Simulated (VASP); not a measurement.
# Relaxed cell of SrBi3: a test of cutoff and mesh, part 2 of 2

Aim: test the relaxed volume of SrBi3 against cutoff and mesh. The starting structure is a computed structure from the Materials Project. The first relaxation on each setting starts from this cell expanded by 3 % in volume.

VASP 6.6.1.

Results so far: reference 31.04 Å³ an atom; a cutoff of 240 eV 30.48 Å³ an atom.

## (4) Relaxation with a 4×4×4 mesh

Level of this step: PBEsol; plane waves and PAW (Bi_d, Sr_sv) (VASP).

Against step 2 the input has a 4×4×4 mesh. This run starts from the cell of an earlier relaxation, which isn't shown; the restart sets up the plane waves anew.

The input, INCAR:

```
SYSTEM = SrBi3
PREC = Accurate
ENCUT = 450
EDIFF = 1E-06
NELM = 100
ISMEAR = 1
SIGMA = 0.15
LREAL = .FALSE.
ALGO = Normal
GGA = PS
NBANDS = 34
LORBIT = 11
LWAVE = .FALSE.
LCHARG = .FALSE.
KPAR = 8
IBRION = 2
NSW = 50
ISIF = 3
EDIFFG = -0.006
```

The input, POSCAR:

```
SrBi3
1.0
    4.9831878459      0.0000000000      0.0000000000
    0.0000000000      4.9831878459      0.0000000000
    0.0000000000      0.0000000000      4.9831878459
Bi Sr
3 1
Direct
    0.0000000000      0.5000000000      0.5000000000
    0.5000000000      0.0000000000      0.5000000000
    0.5000000000      0.5000000000      0.0000000000
    0.0000000000      0.0000000000      0.0000000000
```

The input, KPOINTS:

```
Automatic mesh
0
Gamma
4 4 4
0 0 0
```

Potentials, in the order of the species: Bi_d and Sr_sv (PBE family, release 64).

Launch:

```sh
$ mpirun -np 8 vasp_std
```

Log:

```text
[... set-up lines as in an earlier step ...]
 entering main loop
       N       E                     dE             d eps       ncg     rms          rms(c)
DAV:   1     0.593375495991E+03    0.59338E+03   -0.26271E+04   680   0.173E+03
DAV:   2     0.459309542946E+02   -0.54744E+03   -0.53860E+03   690   0.486E+02
DAV:   3    -0.140711067288E+02   -0.60002E+02   -0.59189E+02   836   0.180E+02
DAV:   4    -0.168171203653E+02   -0.27460E+01   -0.27406E+01   980   0.380E+01
[...]
DAV:  10    -0.168607382379E+02    0.49067E-05   -0.89980E-05   896   0.572E-02    0.365E-02
DAV:  11    -0.168607429936E+02   -0.47556E-05   -0.17653E-05   928   0.386E-02    0.641E-03
DAV:  12    -0.168607430139E+02   -0.20350E-07   -0.16512E-06   576   0.129E-02
   1 F= -.16860743E+02 E0= -.16859248E+02  d E =-.168607E+02
[...]
N       E                     dE             d eps       ncg     rms          rms(c)
DAV:   1    -0.168614989491E+02   -0.75596E-03   -0.21549E-02   784   0.164E+00    0.150E-01
DAV:   2    -0.168608738731E+02    0.62508E-03   -0.13175E-03   894   0.399E-01    0.622E-02
DAV:   3    -0.168607424043E+02    0.13147E-03   -0.55095E-04   978   0.245E-01    0.297E-02
DAV:   4    -0.168607429998E+02   -0.59552E-06   -0.24381E-05   960   0.284E-02    0.228E-02
DAV:   5    -0.168607424793E+02    0.52053E-06   -0.67135E-06  1038   0.198E-02
   2 F= -.16860742E+02 E0= -.16859239E+02  d E =0.534606E-06
 trial-energy change:    0.000001  1 .order   -0.000001   -0.000035    0.000033
 step:   0.5157(harm=  0.5157)  dis= 0.00000  next Energy=   -16.860752 (dE=-0.895E-05)
[...]
N       E                     dE             d eps       ncg     rms          rms(c)
DAV:   1    -0.168609231660E+02   -0.18017E-03   -0.49168E-03   786   0.783E-01    0.724E-02
DAV:   2    -0.168607743044E+02    0.14886E-03   -0.30831E-04   894   0.193E-01    0.301E-02
DAV:   3    -0.168607440830E+02    0.30221E-04   -0.12752E-04   986   0.118E-01    0.139E-02
DAV:   4    -0.168607454522E+02   -0.13692E-05   -0.55496E-06   804   0.136E-02    0.107E-02
DAV:   5    -0.168607472522E+02   -0.18000E-05   -0.14153E-06   592   0.110E-02    0.287E-03
DAV:   6    -0.168607477763E+02   -0.52408E-06   -0.54455E-07   376   0.801E-03
   3 F= -.16860748E+02 E0= -.16859248E+02  d E =-.476242E-05
[...]
reached required accuracy - stopping structural energy minimisation
```

Elapsed: 7.4 s, on 8 MPI ranks of Intel Xeon 6975P-C (Granite Rapids), shared host; peak memory 1.9 GiB; 56 s of CPU time.

From OUTCAR (step 4):

```text
  Total       -0.0039555     -0.0039555     -0.0039555      0.0000000      0.0000000      0.0000000
  in kB       -0.0511848     -0.0511848     -0.0511848      0.0000000      0.0000000      0.0000000
  external PRESSURE =      -0.0511848 kB  Pullay stress =       0.0000000 kB

 POSITION                                       TOTAL-FORCE (eV/Angst)
 -----------------------------------------------------------------------------------
      0.00000      2.49207      2.49207         0.000000     -0.000000      0.000000
      2.49207     -0.00000      2.49207        -0.000000     -0.000000      0.000000
      2.49207      2.49207     -0.00000        -0.000000      0.000000      0.000000
      0.00000      0.00000      0.00000        -0.000000      0.000000      0.000000
 -----------------------------------------------------------------------------------
    total drift:                                0.000000      0.000000      0.000000

  FREE ENERGIE OF THE ION-ELECTRON SYSTEM (eV)
  ---------------------------------------------------
  free  energy   TOTEN  =       -16.8607477763 eV

  energy  without entropy=      -16.8562494268  energy(sigma->0) =      -16.85924833

[... 1 part as in an earlier step ...]

[... 3 further parts left out ...]
[key lines of the parts left out:]
E-fermi :   6.7152
```

With a 4×4×4 mesh the cell ends at 30.954 Å³ an atom, -0.29 % from the reference.

## (5) Relaxation with a cutoff of 600 eV

Against step 2 the input has ENCUT = 600. This run starts from the cell of an earlier relaxation, which isn't shown; the restart sets up the plane waves anew.

INCAR, as its differences from that of step 4:

```diff
@@ -2,3 +2,3 @@
 PREC = Accurate
-ENCUT = 450
+ENCUT = 600
 EDIFF = 1E-06
```

The input, POSCAR:

```
SrBi3
1.0
    4.9886774591      0.0000000000      0.0000000000
    0.0000000000      4.9886774591      0.0000000000
    0.0000000000      0.0000000000      4.9886774591
Bi Sr
3 1
Direct
    0.0000000000      0.5000000000      0.5000000000
    0.5000000000      0.0000000000      0.5000000000
    0.5000000000      0.5000000000      0.0000000000
    0.0000000000      0.0000000000      0.0000000000
```

The input, KPOINTS:

```
Automatic mesh
0
Gamma
8 8 8
0 0 0
```

Launch:

```sh
$ mpirun -np 8 vasp_std
```

Log:

```text
[... set-up lines as in an earlier step ...]
 entering main loop
       N       E                     dE             d eps       ncg     rms          rms(c)
DAV:   1     0.659487721980E+03    0.65949E+03   -0.30560E+04  2380   0.210E+03
DAV:   2     0.574090626655E+02   -0.60208E+03   -0.59250E+03  2412   0.545E+02
DAV:   3    -0.131112231203E+02   -0.70520E+02   -0.69591E+02  2846   0.198E+02
DAV:   4    -0.166111135842E+02   -0.34999E+01   -0.34723E+01  3452   0.421E+01
[...]
DAV:  10    -0.167157046063E+02    0.28682E-04   -0.24771E-04  2968   0.815E-02    0.417E-02
DAV:  11    -0.167157117701E+02   -0.71638E-05   -0.30825E-05  3486   0.489E-02    0.107E-02
DAV:  12    -0.167157114572E+02    0.31287E-06   -0.22890E-06  2232   0.111E-02
   1 F= -.16715711E+02 E0= -.16714782E+02  d E =-.167157E+02
[...]
reached required accuracy - stopping structural energy minimisation
```

It took 10 s on 8 MPI ranks; peak memory 2.8 GiB.

From OUTCAR (step 5):

```text
  Total        0.0110741      0.0110741      0.0110741     -0.0000000      0.0000000      0.0000000
  in kB        0.1429100      0.1429100      0.1429100     -0.0000000      0.0000000      0.0000000
  external PRESSURE =       0.1429100 kB  Pullay stress =       0.0000000 kB

 POSITION                                       TOTAL-FORCE (eV/Angst)
 -----------------------------------------------------------------------------------
      0.00000      2.49434      2.49434         0.000000      0.000000      0.000000
      2.49434      0.00000      2.49434         0.000000      0.000000      0.000000
      2.49434      2.49434      0.00000         0.000000      0.000000      0.000000
      0.00000      0.00000      0.00000         0.000000      0.000000      0.000000
 -----------------------------------------------------------------------------------
    total drift:                               -0.000000     -0.000000     -0.000000

  FREE ENERGIE OF THE ION-ELECTRON SYSTEM (eV)
  ---------------------------------------------------
  free  energy   TOTEN  =       -16.7157114572 eV

  energy  without entropy=      -16.7129223984  energy(sigma->0) =      -16.71478177

[... 2 parts as in an earlier step ...]

[... 2 further parts left out ...]
[key lines of the parts left out:]
E-fermi :   6.6440
```

With a cutoff of 600 eV the cell ends at 31.038 Å³ an atom, -0.02 % from the reference.

## (6) Relaxation with a 10×10×10 mesh

Against step 2 the input has a 10×10×10 mesh. This run starts from the cell of an earlier relaxation, which isn't shown; the restart sets up the plane waves anew.

INCAR, as its differences from that of step 5:

```diff
@@ -2,3 +2,3 @@
 PREC = Accurate
-ENCUT = 600
+ENCUT = 450
 EDIFF = 1E-06
```

The input, POSCAR:

```
SrBi3
1.0
    4.9860803347      0.0000000000      0.0000000000
    0.0000000000      4.9860803347      0.0000000000
    0.0000000000      0.0000000000      4.9860803347
Bi Sr
3 1
Direct
    0.0000000000      0.5000000000      0.5000000000
    0.5000000000      0.0000000000      0.5000000000
    0.5000000000      0.5000000000      0.0000000000
    0.0000000000      0.0000000000      0.0000000000
```

The input, KPOINTS:

```
Automatic mesh
0
Gamma
10 10 10
0 0 0
```

Launch:

```sh
$ mpirun -np 8 vasp_std
```

Log:

```text
[... set-up lines as in an earlier step ...]
 entering main loop
       N       E                     dE             d eps       ncg     rms          rms(c)
DAV:   1     0.593632528584E+03    0.59363E+03   -0.26283E+04  3808   0.173E+03
DAV:   2     0.438940211295E+02   -0.54974E+03   -0.54151E+03  3904   0.481E+02
DAV:   3    -0.140237766807E+02   -0.57918E+02   -0.57148E+02  4636   0.177E+02
DAV:   4    -0.167267612858E+02   -0.27030E+01   -0.26943E+01  5698   0.377E+01
[...]
DAV:  10    -0.167528619300E+02    0.46347E-05   -0.11094E-04  5090   0.554E-02    0.348E-02
DAV:  11    -0.167528656266E+02   -0.36966E-05   -0.16989E-05  5616   0.421E-02    0.366E-03
DAV:  12    -0.167528657099E+02   -0.83300E-07   -0.15288E-06  2992   0.126E-02
   1 F= -.16752866E+02 E0= -.16753513E+02  d E =-.167529E+02
[...]
N       E                     dE             d eps       ncg     rms          rms(c)
DAV:   1    -0.167535974663E+02   -0.73184E-03   -0.20836E-02  4486   0.162E+00    0.148E-01
DAV:   2    -0.167529928299E+02    0.60464E-03   -0.12800E-03  4914   0.393E-01    0.612E-02
DAV:   3    -0.167528651850E+02    0.12764E-03   -0.52995E-04  5356   0.242E-01    0.286E-02
DAV:   4    -0.167528658764E+02   -0.69143E-06   -0.28379E-05  5622   0.297E-02    0.213E-02
DAV:   5    -0.167528657017E+02    0.17468E-06   -0.55148E-06  5544   0.199E-02
   2 F= -.16752866E+02 E0= -.16753511E+02  d E =0.817909E-08
 trial-energy change:    0.000000  1 .order   -0.000002   -0.000034    0.000029
 step:   0.5347(harm=  0.5347)  dis= 0.00000  next Energy=   -16.752875 (dE=-0.896E-05)
[...]
N       E                     dE             d eps       ncg     rms          rms(c)
DAV:   1    -0.167530255484E+02   -0.15967E-03   -0.43836E-03  4502   0.740E-01    0.680E-02
DAV:   2    -0.167528936699E+02    0.13188E-03   -0.27913E-04  5030   0.182E-01    0.283E-02
DAV:   3    -0.167528667982E+02    0.26872E-04   -0.11209E-04  5396   0.111E-01    0.131E-02
DAV:   4    -0.167528681804E+02   -0.13822E-05   -0.59853E-06  4996   0.133E-02    0.987E-03
DAV:   5    -0.167528696682E+02   -0.14878E-05   -0.10157E-06  2444   0.102E-02    0.364E-03
DAV:   6    -0.167528703738E+02   -0.70560E-06   -0.56762E-07  2610   0.730E-03
   3 F= -.16752870E+02 E0= -.16753517E+02  d E =-.466392E-05
[...]
reached required accuracy - stopping structural energy minimisation
```

It took 18 s on 8 MPI ranks; peak memory 2.7 GiB.

OUTCAR, selected parts (step 6):

```text
  Total       -0.0039035     -0.0039035     -0.0039035     -0.0000000      0.0000000     -0.0000000
  in kB       -0.0504234     -0.0504234     -0.0504234     -0.0000000      0.0000000     -0.0000000
  external PRESSURE =      -0.0504234 kB  Pullay stress =       0.0000000 kB

 POSITION                                       TOTAL-FORCE (eV/Angst)
 -----------------------------------------------------------------------------------
     -0.00000      2.49353      2.49353        -0.000000      0.000000      0.000000
      2.49353     -0.00000      2.49353        -0.000000     -0.000000      0.000000
      2.49353      2.49353     -0.00000         0.000000      0.000000      0.000000
      0.00000      0.00000      0.00000         0.000000      0.000000      0.000000
 -----------------------------------------------------------------------------------
    total drift:                                0.000000      0.000000      0.000000

  FREE ENERGIE OF THE ION-ELECTRON SYSTEM (eV)
  ---------------------------------------------------
  free  energy   TOTEN  =       -16.7528703738 eV

  energy  without entropy=      -16.7548095483  energy(sigma->0) =      -16.75351677

[... 1 part as in an earlier step ...]

[... 3 further parts left out ...]
[key lines of the parts left out:]
E-fermi :   6.6539
```

With a 10×10×10 mesh the cell ends at 31.008 Å³ an atom, -0.12 % from the reference.

## (7) All runs side by side

```csv
run,volume (Å³/atom),change (%),pressure left (GPa),core minutes
reference,31.044,-,-0.01,6.0
a cutoff of 240 eV,30.485,-1.8,0.02,2.37
a 4×4×4 mesh,30.954,-0.29,-0.01,2.24
a cutoff of 600 eV,31.038,-0.02,0.01,5.79
a 10×10×10 mesh,31.008,-0.12,-0.01,5.41
```

Core minutes are wall time times ranks, summed over the relaxations behind a row (those for a bulk modulus apart), on shared hosts.

## (8) Outcome

| Property | Result |
| --- | --- |
| volume of the reference | 31.04 Å³/atom |
| volume against the reference, a cutoff of 240 eV | -1.80 % |
| volume against the reference, a 4×4×4 mesh | -0.29 % |
| volume against the reference, a cutoff of 600 eV | -0.02 % |
| volume against the reference, a 10×10×10 mesh | -0.12 % |

The volume moves most with a cutoff of 240 eV: -1.80 % against the reference (450 eV, 8×8×8 mesh). On finer settings it changes by -0.02 % with a cutoff of 600 eV and -0.12 % with a 10×10×10 mesh. A cell that shrinks at the lower cutoff is the usual mark of Pulay stress, the error that a plane-wave basis makes when it is kept while the volume changes. Further runs on this material are not shown.

[Lines on the potential files, build, host, timing and source positions are cut from VASP's logs without a mark.]

[Logs are printed without paths, hosts, clocks, repeated set-up lines and the standing remarks that a program may print on its own settings, such as how far it seeks lower states.]

[Hosts, paths, dates, database ids (printed as entryN), source tags and the programs' standing remarks are cut or masked in the printed files.]
